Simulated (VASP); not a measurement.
# InSe in VASP: single point with PBE

Aim: the single point of InSe with PBE.

All numbers are computed with VASP 6.6.1; they aren't measurements. Logs are shortened: lines on timing, memory, paths and dates and some standing lists are left out, and cuts for length are marked.

## Step 1: The cell of the first run

The cell holds a slab with vacuum, 4 atoms: a = 4.028 Å, b = 4.028 Å, c = 34.000 Å, α = 90.00°, β = 90.00°, γ = 120.00°.

## Step 2: Single point, PBE

The input, INCAR:

```
SYSTEM = InSe
PREC = Accurate ; ENCUT = 520
EDIFF = 1E-6 ; ISMEAR = 0
SIGMA = 0.01 ; LREAL = .False.
LASPH = .True. ; NELM = 80
ALGO = Normal ; ISIF = 2
LWAVE = .False. ; LCHARG = .False.
LDIPOL = .True. ; IDIPOL = 3
DIPOL = 0.5 0.5 0.500 ; GGA = PE
NBANDS = 27 ; LUSENCCL = .False.
```

The input, KPOINTS:

```
Automatic mesh
0
Gamma
  6 6 1
  0 0 0
```

The input, POSCAR:

```
InSe
1.0
    4.0283608186      0.0000000000      0.0000000000
   -2.0141804093      3.4886628045      0.0000000000
    0.0000000000      0.0000000000     34.0000000000
Se In
2 2
Direct
    0.3333333333      0.6666666667      0.4208345916
    0.3333333333      0.6666666667      0.5791654084
    0.6666666667      0.3333333333      0.4589064024
    0.6666666667      0.3333333333      0.5410935976
```

Potentials or basis: VASP PAW PBE potentials, release 64 (Se, In_d).

Launch:

```bash
cat potpaw_PBE.64/Se/POTCAR potpaw_PBE.64/In_d/POTCAR > POTCAR
mpirun -np 1 vasp_std > vasp.out
```

OUTCAR:

```text
SYSTEM = InSe
   PREC = Accurate
   ENCUT = 520
   EDIFF = 1E-6
   ISMEAR = 0
   LREAL = .False.
   LASPH = .True.
   NELM = 80
   ISIF = 2
   GGA = PE

 ion  position               nearest neighbor table
   1  0.333  0.667  0.421-   3 2.66   3 2.66   3 2.66
   2  0.333  0.667  0.579-   4 2.66   4 2.66   4 2.66
   3  0.667  0.333  0.459-   1 2.66   1 2.66   1 2.66   4 2.79
   4  0.667  0.333  0.541-   2 2.66   2 2.66   2 2.66   3 2.79

  LATTYP: Found a hexagonal cell.
 ALAT       =     4.0283608186
 C/A-ratio  =     8.4401575557

  Lattice vectors:

 A1 = (   4.0283608186,   0.0000000000,   0.0000000000)
 A2 = (  -2.0141804093,   3.4886628045,   0.0000000000)
 A3 = (   0.0000000000,   0.0000000000,  34.0000000000)

Analysis of symmetry for initial positions (statically):
=====================================================================
 Subroutine PRICEL returns:
 Original cell was already a primitive cell.

 Routine SETGRP: Setting up the symmetry group for a
 hexagonal supercell.

 Subroutine GETGRP returns: Found 12 space group operations
 (whereof 12 operations were pure point group operations)
 out of a pool of 24 trial point group operations.

The static configuration has the point symmetry D_3h.

Analysis of symmetry for dynamics (positions and initial velocities):
=====================================================================
 Subroutine PRICEL returns:
 Original cell was already a primitive cell.

 Routine SETGRP: Setting up the symmetry group for a
 hexagonal supercell.

 Subroutine GETGRP returns: Found 12 space group operations
 (whereof 12 operations were pure point group operations)
 out of a pool of 24 trial point group operations.

The dynamic configuration has the point symmetry D_3h.

 Subroutine INISYM returns: Found 12 space group operations
 (whereof 12 operations are pure point group operations),
 and found     1 'primitive' translations

----------------------------------------------------------------------------------------

                                     Primitive cell

  volume of cell :     477.8221

  direct lattice vectors                    reciprocal lattice vectors
     4.028360819  0.000000000  0.000000000     0.248239928  0.143321389 -0.000000000
    -2.014180409  3.488662805  0.000000000     0.000000000  0.286642779  0.000000000
     0.000000000  0.000000000 34.000000000     0.000000000 -0.000000000  0.029411765

  length of vectors
     4.028360819  4.028360819 34.000000000     0.286642779  0.286642779  0.029411765

  position of ions in fractional coordinates (direct lattice)
     0.333333333  0.666666667  0.420834592
     0.333333333  0.666666667  0.579165408
     0.666666667  0.333333333  0.458906402
     0.666666667  0.333333333  0.541093598

  ion indices of the primitive-cell ions
   primitive index   ion index
                 1           1
                 2           2
                 3           3
                 4           4

----------------------------------------------------------------------------------------

 KPOINTS: Automatic mesh

Automatic generation of k-mesh.
 Grid dimensions read from file:
 generate k-points for:    6    6    1

 Generating k-lattice:

  Cartesian coordinates                     Fractional coordinates (reciprocal lattice)
     0.041373321  0.023886898 -0.000000000     0.166666667  0.000000000  0.000000000
     0.000000000  0.047773796  0.000000000     0.000000000  0.166666667  0.000000000
     0.000000000 -0.000000000  0.029411765     0.000000000  0.000000000  1.000000000

  Length of vectors
     0.047773796  0.047773796  0.029411765

  Shift w.r.t. Gamma in fractional coordinates (k-lattice)
     0.000000000  0.000000000  0.000000000

 Subroutine IBZKPT returns following result:
 ===========================================

 Found      7 irreducible k-points:

 Following reciprocal coordinates:
            Coordinates               Weight
  0.000000  0.000000  0.000000      1.000000
  0.166667  0.000000  0.000000      6.000000
  0.333333  0.000000  0.000000      6.000000
  0.500000  0.000000  0.000000      3.000000
  0.166667  0.166667  0.000000      6.000000
  0.333333  0.166667  0.000000     12.000000
  0.333333  0.333333  0.000000      2.000000
   k-points           NKPTS =      7   k-points in BZ     NKDIM =      7   number of bands    NBANDS=     27
   number of dos      NEDOS =    301   number of ions     NIONS =      4
   total plane-waves  NPLWV = 230400
   dimension x,y,z NGX =    30 NGY =   30 NGZ =  256
   dimension x,y,z NGXF=    60 NGYF=   60 NGZF=  512
   ions per type =               2   2
   NGX,Y,Z   is equivalent  to a cutoff of  12.38, 12.38, 12.52 a.u.
   NGXF,Y,Z  is equivalent  to a cutoff of  24.76, 24.76, 25.03 a.u.
 SYSTEM =  InSe
   PREC   = accura    normal or accurate (medium, high low for compatibility)
   ISTART =      0    job   : 0-new  1-cont  2-samecut
   ICHARG =      2    charge: 1-file 2-atom 10-const
   ISPIN  =      1    spin polarized calculation?
   LNONCOLLINEAR =      F non collinear calculations
   LSORBIT =      F    spin-orbit coupling
   LASPH  =      T    aspherical Exc in radial PAW
   ENCUT  =  520.0 eV  38.22 Ry    6.18 a.u.   7.49  7.49 63.22*2*pi/ulx,y,z
   NELM   =     80;   NELMIN=  2; NELMDL= -5     # of ELM steps
   EDIFF  = 0.1E-05   stopping-criterion for ELM
   LREAL  =      F    real-space projection
   EDIFFG = 0.1E-04   stopping-criterion for IOM
   NSW    =      0    number of steps for IOM
   IBRION =     -1    ionic relax: 0-MD 1-quasi-New 2-CG
   NFREE  =      0    steps in history (QN), initial steepest desc. (CG)
   ISIF   =      2    stress and relaxation
   ISYM   =      2    0-nonsym 1-usesym 2-fastsym
   POTIM  = 0.5000    time-step for ionic-motion
   TEBEG  =    0.0;   TEEND  =   0.0 temperature during run
   PSTRESS=    0.0 pullay stress
   NELECT =      38.0000    total number of electrons
   NUPDOWN=      -1.0000    fix difference up-down
   EMIN   =  10.00;   EMAX   =-10.00  energy-range for DOS
   EFERMI =   0.00;   METHOD = LEGACY
   ISMEAR =     0;   SIGMA  =   0.01  broadening in eV -4-tet -1-fermi 0-gaus
   EFERMI_NEDOS =   21; number of points for ismear=-14 and -15
   IALGO  =     38    algorithm
   IMIX   =      4    mixing-type and parameters
     AMIX     =   0.40;   BMIX     =  1.00
     AMIX_MAG =   1.60;   BMIX_MAG =  1.00
  volume/ion in A,a.u.               =     119.46       806.13
  Fermi-wavevector in a.u.,A,eV,Ry     =   0.704013  1.330391  6.743512  0.495634
  Thomas-Fermi vector in A             =   1.789139
   LORBIT       =      0    0 simple, 1 ext, 2 COOP (PROOUT), +10 PAW based schemes
   GGA     = PE    functional components
   LHFCALC =     F    Hartree Fock is set to
   AEXX    =    0.0000 exact exchange contribution
   IVDW    =     0    specifies the selected vdW correction
   LEPSILON=     F    determine dielectric tensor
   LRPA    =     F    only Hartree local field effects (RPA)
 non-spin polarized calculation
 Gauss-broadening in eV      SIGMA  =   0.01
  energy-cutoff  :      520.00
  volume of cell :      477.82
 maximum number of plane-waves:     12933
 NGX is ok and might be reduce to    30
   NGX = 15   NGY = 15   NGZ =127

 number of electron      38.0000004 magnetization

 dipolmoment           0.000000      0.000000     -0.000000 electrons x Angstroem

 Free energy of the ion-electron system (eV)
  ---------------------------------------------------
  ext. energy  EPLUGINS =         0.00000000
  ---------------------------------------------------
  free energy    TOTEN  =       -14.19764270 eV

  energy without entropy =      -14.19764270  energy(sigma->0) =      -14.19764270

 E-fermi :  -3.6499     XC(G=0):  -2.5078

 val. band max:       -3.7087302819   @ k =   0.1667   0.0000   0.0000
 cond. band min:      -2.0955293009   @ k =   0.0000   0.0000   0.0000
 fundamental gap:      1.6132009810
 Fermi energy:        -3.6499044790

 k-point     1 :       0.0000    0.0000    0.0000
  band No.  band energies     occupation
      1     -17.7225      2.00000
      2     -17.5388      2.00000
      3     -17.5388      2.00000
      4     -17.4562      2.00000
      5     -17.4562      2.00000
      6     -17.4491      2.00000
[... 19 lines left out ...]
     26       2.3306      0.00000
     27       2.5127      0.00000

 k-point     2 :       0.1667    0.0000    0.0000
  band No.  band energies     occupation
      1     -17.7237      2.00000
      2     -17.6146      2.00000
      3     -17.5444      2.00000
      4     -17.5358      2.00000
      5     -17.4558      2.00000
      6     -17.4383      2.00000
[... 19 lines left out ...]
     26       2.2975      0.00000
     27       2.6652      0.00000

 k-point     3 :       0.3333    0.0000    0.0000
  band No.  band energies     occupation
      1     -17.7844      2.00000
      2     -17.6742      2.00000
      3     -17.6669      2.00000
      4     -17.5354      2.00000
      5     -17.4690      2.00000
      6     -17.4025      2.00000
[... 19 lines left out ...]
     26       2.9472      0.00000
     27       3.6610      0.00000

 k-point     4 :       0.5000    0.0000    0.0000
  band No.  band energies     occupation
      1     -17.8305      2.00000
      2     -17.7258      2.00000
      3     -17.6657      2.00000
      4     -17.5369      2.00000
      5     -17.4753      2.00000
      6     -17.3849      2.00000
[... 19 lines left out ...]
     26       3.8207      0.00000
     27       4.1785      0.00000

 k-point     5 :       0.1667    0.1667    0.0000
  band No.  band energies     occupation
      1     -17.7578      2.00000
      2     -17.6645      2.00000
      3     -17.6421      2.00000
      4     -17.5393      2.00000
      5     -17.4602      2.00000
      6     -17.4171      2.00000
[... 19 lines left out ...]
     26       2.9144      0.00000
     27       3.0984      0.00000

 k-point     6 :       0.3333    0.1667    0.0000
  band No.  band energies     occupation
      1     -17.8189      2.00000
      2     -17.7180      2.00000
      3     -17.6664      2.00000
      4     -17.5474      2.00000
      5     -17.4628      2.00000
      6     -17.3989      2.00000
[... 19 lines left out ...]
     26       3.7890      0.00000
     27       3.8109      0.00000

 k-point     7 :       0.3333    0.3333    0.0000
  band No.  band energies     occupation
      1     -17.8293      2.00000
      2     -17.7340      2.00000
      3     -17.6649      2.00000
      4     -17.5587      2.00000
      5     -17.4481      2.00000
      6     -17.4113      2.00000
[... 19 lines left out ...]
     26       3.9261      0.00000
     27       4.3180      0.00000

------------------------ aborting loop because EDIFF is reached ----------------------------------------

 vacuum level on the upper side and lower side of the slab       (xc-potential included)        -0.006        -0.006

  FORCE on cell =-STRESS in cart. coord.  units (eV):
  Direction    XX          YY          ZZ          XY          YZ          ZX
  --------------------------------------------------------------------------------------
  -------------------------------------------------------------------------------------
  Total        0.9914655      0.9914655      0.5828076      0.0000000     -0.0000000     -0.0000000
  in kB        3.3244661      3.3244661      1.9542024      0.0000000     -0.0000000     -0.0000000
  external PRESSURE =       2.8677115 kB  Pullay stress =       0.0000000 kB

 VOLUME and BASIS-vectors are now :
 -----------------------------------------------------------------------------
  energy-cutoff  :      520.00
  volume of cell :      477.82
      direct lattice vectors                 reciprocal lattice vectors
     4.028360819  0.000000000  0.000000000     0.248239928  0.143321389 -0.000000000
    -2.014180409  3.488662805  0.000000000     0.000000000  0.286642779  0.000000000
     0.000000000  0.000000000 34.000000000     0.000000000 -0.000000000  0.029411765

 POSITION                                       TOTAL-FORCE (eV/Angst)
 -----------------------------------------------------------------------------------
     -0.00000      2.32578     14.30838         0.000000     -0.000000     -0.087791
     -0.00000      2.32578     19.69162         0.000000     -0.000000      0.087791
      2.01418      1.16289     15.60282        -0.000000      0.000000     -0.046639
      2.01418      1.16289     18.39718        -0.000000     -0.000000      0.046639
 -----------------------------------------------------------------------------------
    total drift:                                0.000000     -0.000000      0.000000

  FREE ENERGIE OF THE ION-ELECTRON SYSTEM (eV)
  ---------------------------------------------------
  free  energy   TOTEN  =       -14.1976427021 eV

  energy  without entropy=      -14.1976427021  energy(sigma->0) =      -14.19764270

 vacuum level on the upper side and lower side of the slab         2.273         2.273
```

It took 27 s on 1 × NVIDIA H100 80GB with 1 thread of AMD EPYC 7R13 (Zen 3), shared host; peak memory 1.4 GiB.

What came out:

| Item | Value |
| --- | --- |
| Free energy | -14.1976 eV |
| Largest force | 0.088 eV/Å |
| Band gap on the k mesh | 1.61 eV, indirect (least direct gap 1.68 eV) |

Forces on the atoms (eV/Å):
```
Se   0.000  0.000 -0.088
Se   0.000  0.000  0.088
In   0.000  0.000 -0.047
In   0.000  0.000  0.047
```

Caveat: spin-orbit coupling is left out, which moves the levels of the heavy elements.
